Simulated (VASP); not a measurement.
# Sr2Ir (Fm-3m) in VASP: notebook

Sr2Ir is run at these levels: PBEsol; tasks: single point.

Everything below comes from runs of VASP 6.6.1. Logs are shortened: lines on timing, memory, paths and dates and some standing lists are left out, and cuts for length are marked.

**1. The cell of the first run**

It takes space group Fm-3m (No. 225, cubic). Conventional cell: a = 7.351 Å, b = 7.351 Å, c = 7.351 Å, α = 90.00°, β = 90.00°, γ = 90.00°. Within 4.2 Å of Sr (site symmetry -43m) lie 4 Ir at 3.18 Å and 6 Sr at 3.68 Å. Ir (site symmetry m-3m) has 8 Sr at 3.18 Å within 4.2 Å.

**2. Single point, PBEsol**

File INCAR:

```
SYSTEM = Sr2Ir
ALGO = Normal ; EDIFF = 1E-7
ENCUT = 520 ; GGA = PS
ISIF = 2 ; ISMEAR = -1
LASPH = .True. ; LCHARG = .False.
LREAL = .False. ; LWAVE = .False.
NBANDS = 22 ; NELM = 60
PREC = Accurate ; SIGMA = 0.1
```

File KPOINTS:

```
k-points
0
Gamma
  6 6 6
  0 0 0
```

File POSCAR:

```
Sr2Ir
1.0
    0.0000000000      3.6753384481      3.6753384481
    3.6753384481      0.0000000000      3.6753384481
    3.6753384481      3.6753384481      0.0000000000
Sr Ir
2 1
Direct
    0.7500000000      0.7500000000      0.7500000000
    0.2500000000      0.2500000000      0.2500000000
    0.0000000000      0.0000000000      0.0000000000
```

Potentials or basis: VASP PAW PBE potentials, release 64 (Sr_sv, Ir).

Run with:

```bash
cat potpaw_PBE.64/Sr_sv/POTCAR potpaw_PBE.64/Ir/POTCAR > POTCAR
mpirun -np 1 vasp_std > vasp.out
```

OUTCAR:

```text
SYSTEM = Sr2Ir
   EDIFF = 1E-7
   ENCUT = 520
   GGA = PS
   ISIF = 2
   ISMEAR = -1
   LASPH = .True.
   LREAL = .False.
   NELM = 60
   PREC = Accurate

 ion  position               nearest neighbor table
   1  0.750  0.750  0.750-   3 3.18   3 3.18   3 3.18   3 3.18   2 3.68   2 3.68   2 3.68   2 3.68
                             2 3.68   2 3.68
   2  0.250  0.250  0.250-   3 3.18   3 3.18   3 3.18   3 3.18   1 3.68   1 3.68   1 3.68   1 3.68
                             1 3.68   1 3.68
   3  0.000  0.000  0.000-   1 3.18   2 3.18   1 3.18   1 3.18   1 3.18   2 3.18   2 3.18   2 3.18

  LATTYP: Found a face centered cubic cell.
 ALAT       =     7.3506768962

  Lattice vectors:

 A1 = (   0.0000000000,   3.6753384481,   3.6753384481)
 A2 = (   3.6753384481,   0.0000000000,   3.6753384481)
 A3 = (   3.6753384481,   3.6753384481,   0.0000000000)

Analysis of symmetry for initial positions (statically):
=====================================================================
 Subroutine PRICEL returns:
 Original cell was already a primitive cell.

 Routine SETGRP: Setting up the symmetry group for a
 face centered cubic supercell.

 Subroutine GETGRP returns: Found 48 space group operations
 (whereof 48 operations were pure point group operations)
 out of a pool of 48 trial point group operations.

The static configuration has the point symmetry O_h .

Analysis of symmetry for dynamics (positions and initial velocities):
=====================================================================
 Subroutine PRICEL returns:
 Original cell was already a primitive cell.

 Routine SETGRP: Setting up the symmetry group for a
 face centered cubic supercell.

 Subroutine GETGRP returns: Found 48 space group operations
 (whereof 48 operations were pure point group operations)
 out of a pool of 48 trial point group operations.

The dynamic configuration has the point symmetry O_h .

 Subroutine INISYM returns: Found 48 space group operations
 (whereof 48 operations are pure point group operations),
 and found     1 'primitive' translations

----------------------------------------------------------------------------------------

                                     Primitive cell

  volume of cell :      99.2938

  direct lattice vectors                    reciprocal lattice vectors
     0.000000000  3.675338448  3.675338448    -0.136041893  0.136041893  0.136041893
     3.675338448  0.000000000  3.675338448     0.136041893 -0.136041893  0.136041893
     3.675338448  3.675338448  0.000000000     0.136041893  0.136041893 -0.136041893

  length of vectors
     5.197713480  5.197713480  5.197713480     0.235631471  0.235631471  0.235631471

  position of ions in fractional coordinates (direct lattice)
     0.750000000  0.750000000  0.750000000
     0.250000000  0.250000000  0.250000000
     0.000000000  0.000000000  0.000000000

  ion indices of the primitive-cell ions
   primitive index   ion index
                 1           1
                 2           2
                 3           3

----------------------------------------------------------------------------------------

 KPOINTS: k-points

Automatic generation of k-mesh.
 Grid dimensions read from file:
 generate k-points for:    6    6    6

 Generating k-lattice:

  Cartesian coordinates                     Fractional coordinates (reciprocal lattice)
    -0.022673649  0.022673649  0.022673649     0.166666667  0.000000000  0.000000000
     0.022673649 -0.022673649  0.022673649     0.000000000  0.166666667  0.000000000
     0.022673649  0.022673649 -0.022673649     0.000000000  0.000000000  0.166666667

  Length of vectors
     0.039271912  0.039271912  0.039271912

  Shift w.r.t. Gamma in fractional coordinates (k-lattice)
     0.000000000  0.000000000  0.000000000

 Subroutine IBZKPT returns following result:
 ===========================================

 Found     16 irreducible k-points:

 Following reciprocal coordinates:
            Coordinates               Weight
  0.000000  0.000000  0.000000      1.000000
  0.166667  0.000000  0.000000      8.000000
  0.333333  0.000000  0.000000      8.000000
  0.500000  0.000000  0.000000      4.000000
  0.166667  0.166667  0.000000      6.000000
  0.333333  0.166667  0.000000     24.000000
[... 8 lines left out ...]
 -0.333333  0.333333  0.166667     24.000000
 -0.333333  0.500000  0.166667     12.000000
   k-points           NKPTS =     16   k-points in BZ     NKDIM =     16   number of bands    NBANDS=     22
   number of dos      NEDOS =    301   number of ions     NIONS =      3
   total plane-waves  NPLWV =  64000
   dimension x,y,z NGX =    40 NGY =   40 NGZ =   40
   dimension x,y,z NGXF=    80 NGYF=   80 NGZF=   80
   ions per type =               2   1
   NGX,Y,Z   is equivalent  to a cutoff of  12.79, 12.79, 12.79 a.u.
   NGXF,Y,Z  is equivalent  to a cutoff of  25.59, 25.59, 25.59 a.u.
 SYSTEM =  Sr2Ir
   PREC   = accura    normal or accurate (medium, high low for compatibility)
   ISTART =      0    job   : 0-new  1-cont  2-samecut
   ICHARG =      2    charge: 1-file 2-atom 10-const
   ISPIN  =      1    spin polarized calculation?
   LNONCOLLINEAR =      F non collinear calculations
   LSORBIT =      F    spin-orbit coupling
   LASPH  =      T    aspherical Exc in radial PAW
   ENCUT  =  520.0 eV  38.22 Ry    6.18 a.u.   9.66  9.66  9.66*2*pi/ulx,y,z
   NELM   =     60;   NELMIN=  2; NELMDL= -5     # of ELM steps
   EDIFF  = 0.1E-06   stopping-criterion for ELM
   LREAL  =      F    real-space projection
   EDIFFG = 0.1E-05   stopping-criterion for IOM
   NSW    =      0    number of steps for IOM
   IBRION =     -1    ionic relax: 0-MD 1-quasi-New 2-CG
   NFREE  =      0    steps in history (QN), initial steepest desc. (CG)
   ISIF   =      2    stress and relaxation
   ISYM   =      2    0-nonsym 1-usesym 2-fastsym
   POTIM  = 0.5000    time-step for ionic-motion
   TEBEG  =    0.0;   TEEND  =   0.0 temperature during run
   PSTRESS=    0.0 pullay stress
   NELECT =      29.0000    total number of electrons
   NUPDOWN=      -1.0000    fix difference up-down
   EMIN   =  10.00;   EMAX   =-10.00  energy-range for DOS
   EFERMI =   0.00;   METHOD = LEGACY
   ISMEAR =    -1;   SIGMA  =   0.10  broadening in eV -4-tet -1-fermi 0-gaus
   EFERMI_NEDOS =   21; number of points for ismear=-14 and -15
   IALGO  =     38    algorithm
   IMIX   =      4    mixing-type and parameters
     AMIX     =   0.40;   BMIX     =  1.00
     AMIX_MAG =   1.60;   BMIX_MAG =  1.00
  volume/ion in A,a.u.               =      33.10       223.36
  Fermi-wavevector in a.u.,A,eV,Ry     =   1.086176  2.052575 16.051855  1.179778
  Thomas-Fermi vector in A             =   2.222307
   LORBIT       =      0    0 simple, 1 ext, 2 COOP (PROOUT), +10 PAW based schemes
   GGA     = PS    functional components
   LHFCALC =     F    Hartree Fock is set to
   AEXX    =    0.0000 exact exchange contribution
   IVDW    =     0    specifies the selected vdW correction
   LEPSILON=     F    determine dielectric tensor
   LRPA    =     F    only Hartree local field effects (RPA)
 non-spin polarized calculation
  energy-cutoff  :      520.00
  volume of cell :       99.29
 maximum number of plane-waves:      2698
 NGX is ok and might be reduce to    40
   NGX = 19   NGY = 19   NGZ = 19

 number of electron      29.0000001 magnetization

 Free energy of the ion-electron system (eV)
  ---------------------------------------------------
  ext. energy  EPLUGINS =         0.00000000
  ---------------------------------------------------
  free energy    TOTEN  =       -13.52110592 eV

  energy without entropy =      -13.44080194  energy(sigma->0) =      -13.48095393

 E-fermi :   2.3821     XC(G=0):  -9.0677

 val. band max:        2.3570641137   @ k =  -0.3333   0.1667   0.0000
 cond. band min:       2.3968093045   @ k =  -0.3333   0.5000   0.1667
 fundamental gap:      0.0397451907
 Fermi energy:         2.3820841835

 k-point     1 :       0.0000    0.0000    0.0000
  band No.  band energies     occupation
      1     -32.6226      2.00000
      2     -32.5208      2.00000
      3     -14.8352      2.00000
      4     -14.8352      2.00000
      5     -14.8352      2.00000
      6     -14.4803      2.00000
[... 14 lines left out ...]
     21       9.2336      0.00000
     22       9.2336      0.00000

 k-point     2 :       0.1667    0.0000    0.0000
  band No.  band energies     occupation
      1     -32.6155      2.00000
      2     -32.5275      2.00000
      3     -14.8151      2.00000
      4     -14.8133      2.00000
      5     -14.8133      2.00000
      6     -14.5178      2.00000
[... 14 lines left out ...]
     21       8.0154      0.00000
     22       8.5479      0.00000

 k-point     3 :       0.3333    0.0000    0.0000
  band No.  band energies     occupation
      1     -32.5964      2.00000
      2     -32.5458      2.00000
      3     -14.7634      2.00000
      4     -14.7522      2.00000
      5     -14.7522      2.00000
      6     -14.6029      2.00000
[... 14 lines left out ...]
     21       7.3829      0.00000
     22       7.3829      0.00000

 k-point     4 :       0.5000    0.0000    0.0000
  band No.  band energies     occupation
      1     -32.5713      2.00000
      2     -32.5704      2.00000
      3     -14.7023      2.00000
      4     -14.6803      2.00000
      5     -14.6703      2.00000
      6     -14.6703      2.00000
[... 14 lines left out ...]
     21       6.5383      0.00000
     22       6.5383      0.00000

 k-point     5 :       0.1667    0.1667    0.0000
  band No.  band energies     occupation
      1     -32.6137      2.00000
      2     -32.5291      2.00000
      3     -14.8474      2.00000
      4     -14.8474      2.00000
      5     -14.7295      2.00000
      6     -14.6101      2.00000
[... 217 lines left out ...]
 k-point    14 :       0.5000    0.3333    0.1667
  band No.  band energies     occupation
      1     -32.5874      2.00000
      2     -32.5540      2.00000
      3     -14.8929      2.00000
      4     -14.8374      2.00000
      5     -14.7659      2.00000
      6     -14.5709      2.00000
[... 14 lines left out ...]
     21       6.6559      0.00000
     22       7.2749      0.00000

 k-point    15 :      -0.3333    0.3333    0.1667
  band No.  band energies     occupation
      1     -32.5706      2.00000
      2     -32.5704      2.00000
      3     -14.9056      2.00000
      4     -14.8862      2.00000
      5     -14.6721      2.00000
      6     -14.6689      2.00000
[... 14 lines left out ...]
     21       6.6259      0.00000
     22       7.3718      0.00000

 k-point    16 :      -0.3333    0.5000    0.1667
  band No.  band energies     occupation
      1     -32.5786      2.00000
      2     -32.5622      2.00000
      3     -14.9549      2.00000
      4     -14.9048      2.00000
      5     -14.7779      2.00000
      6     -14.5584      2.00000
[... 14 lines left out ...]
     21       6.7933      0.00000
     22       7.0554      0.00000

------------------------ aborting loop because EDIFF is reached ----------------------------------------

  FORCE on cell =-STRESS in cart. coord.  units (eV):
  Direction    XX          YY          ZZ          XY          YZ          ZX
  --------------------------------------------------------------------------------------
  -------------------------------------------------------------------------------------
  Total       -1.9008231     -1.9008231     -1.9008231      0.0000000      0.0000000      0.0000000
  in kB      -30.6711654    -30.6711654    -30.6711654      0.0000000      0.0000000      0.0000000
  external PRESSURE =     -30.6711654 kB  Pullay stress =       0.0000000 kB

 VOLUME and BASIS-vectors are now :
 -----------------------------------------------------------------------------
  energy-cutoff  :      520.00
  volume of cell :       99.29
      direct lattice vectors                 reciprocal lattice vectors
     0.000000000  3.675338448  3.675338448    -0.136041893  0.136041893  0.136041893
     3.675338448  0.000000000  3.675338448     0.136041893 -0.136041893  0.136041893
     3.675338448  3.675338448  0.000000000     0.136041893  0.136041893 -0.136041893

 POSITION                                       TOTAL-FORCE (eV/Angst)
 -----------------------------------------------------------------------------------
      5.51301      5.51301      5.51301         0.000000      0.000000      0.000000
      1.83767      1.83767      1.83767        -0.000000     -0.000000     -0.000000
      0.00000      0.00000      0.00000        -0.000000      0.000000      0.000000
 -----------------------------------------------------------------------------------
    total drift:                               -0.000000     -0.000000      0.000000

  FREE ENERGIE OF THE ION-ELECTRON SYSTEM (eV)
  ---------------------------------------------------
  free  energy   TOTEN  =       -13.5211059231 eV

  energy  without entropy=      -13.4408019365  energy(sigma->0) =      -13.48095393
```

Wall time 2.2 min (1 thread of AMD EPYC, shared host); peak memory 0.21 GiB.

What came out:

- Free energy: -13.5211 eV
- Pressure: -3.1 GPa
- Band gap on the k mesh: zero (an odd number of electrons rules out a gap without spin polarisation)

Caveat: the cell stands under tension; the PAW data sets were made with another functional, which shifts forces and pressure a little; spin-orbit coupling is left out, which moves the levels of the heavy elements.

**3. Single point, PBEsol**

This run uses another cell than the first one, of 33.94 Å³/atom.

File INCAR:

```
  PREC = Accurate
  ENCUT = 520
  EDIFF = 1E-7
  ISMEAR = -1
  SIGMA = 0.1
  LREAL = False
  LASPH = True
  NELM = 80
  ALGO = Normal
  ISIF = 2
  LWAVE = False
  LCHARG = False
  GGA = PS
  NBANDS = 22
```

File KPOINTS:

```
regular mesh
0
Gamma
  6 6 6
```

File POSCAR:

```
Sr2Ir
1.0
    0.0000000000      3.7060958483      3.7060958483
    3.7060958483      0.0000000000      3.7060958483
    3.7060958483      3.7060958483      0.0000000000
Sr Ir
2 1
Direct
    0.7500000000      0.7500000000      0.7500000000
    0.2500000000      0.2500000000      0.2500000000
    0.0000000000      0.0000000000      0.0000000000
```

Potentials or basis: VASP PAW PBE potentials, release 64 (Sr_sv, Ir).

Run with:

```bash
cat potpaw_PBE.64/Sr_sv/POTCAR potpaw_PBE.64/Ir/POTCAR > POTCAR
mpirun -np 1 vasp_std > vasp.out
```

It took 2.3 min on 1 thread of AMD EPYC, shared host; peak memory 0.22 GiB.

Results (log left out):

- Free energy: -13.4677 eV
- Pressure: -3.8 GPa
- Band gap on the k mesh: zero (an odd number of electrons rules out a gap without spin polarisation)

Levels at points of the mesh, in eV from the Fermi level:
| k point | band 12 | band 13 | band 14 | band 15 | band 16 | band 17 |
| --- | --- | --- | --- | --- | --- | --- |
| (0.00, 0.00, 0.00) | -0.86 | -0.86 | -0.86 | 0.81 | 0.81 | 0.81 |
| (0.50, 0.00, 0.00) | -1.10 | -0.99 | -0.99 | -0.71 | 1.85 | 1.85 |
| (0.50, 0.50, 0.00) | -0.98 | -0.98 | -0.81 | -0.74 | 2.05 | 2.33 |

Caveat: the cell stands under tension; the PAW data sets were made with another functional, which shifts forces and pressure a little; spin-orbit coupling is left out, which moves the levels of the heavy elements.

The gap in the log of VASP goes by the Fermi energy; the results here count the filled bands.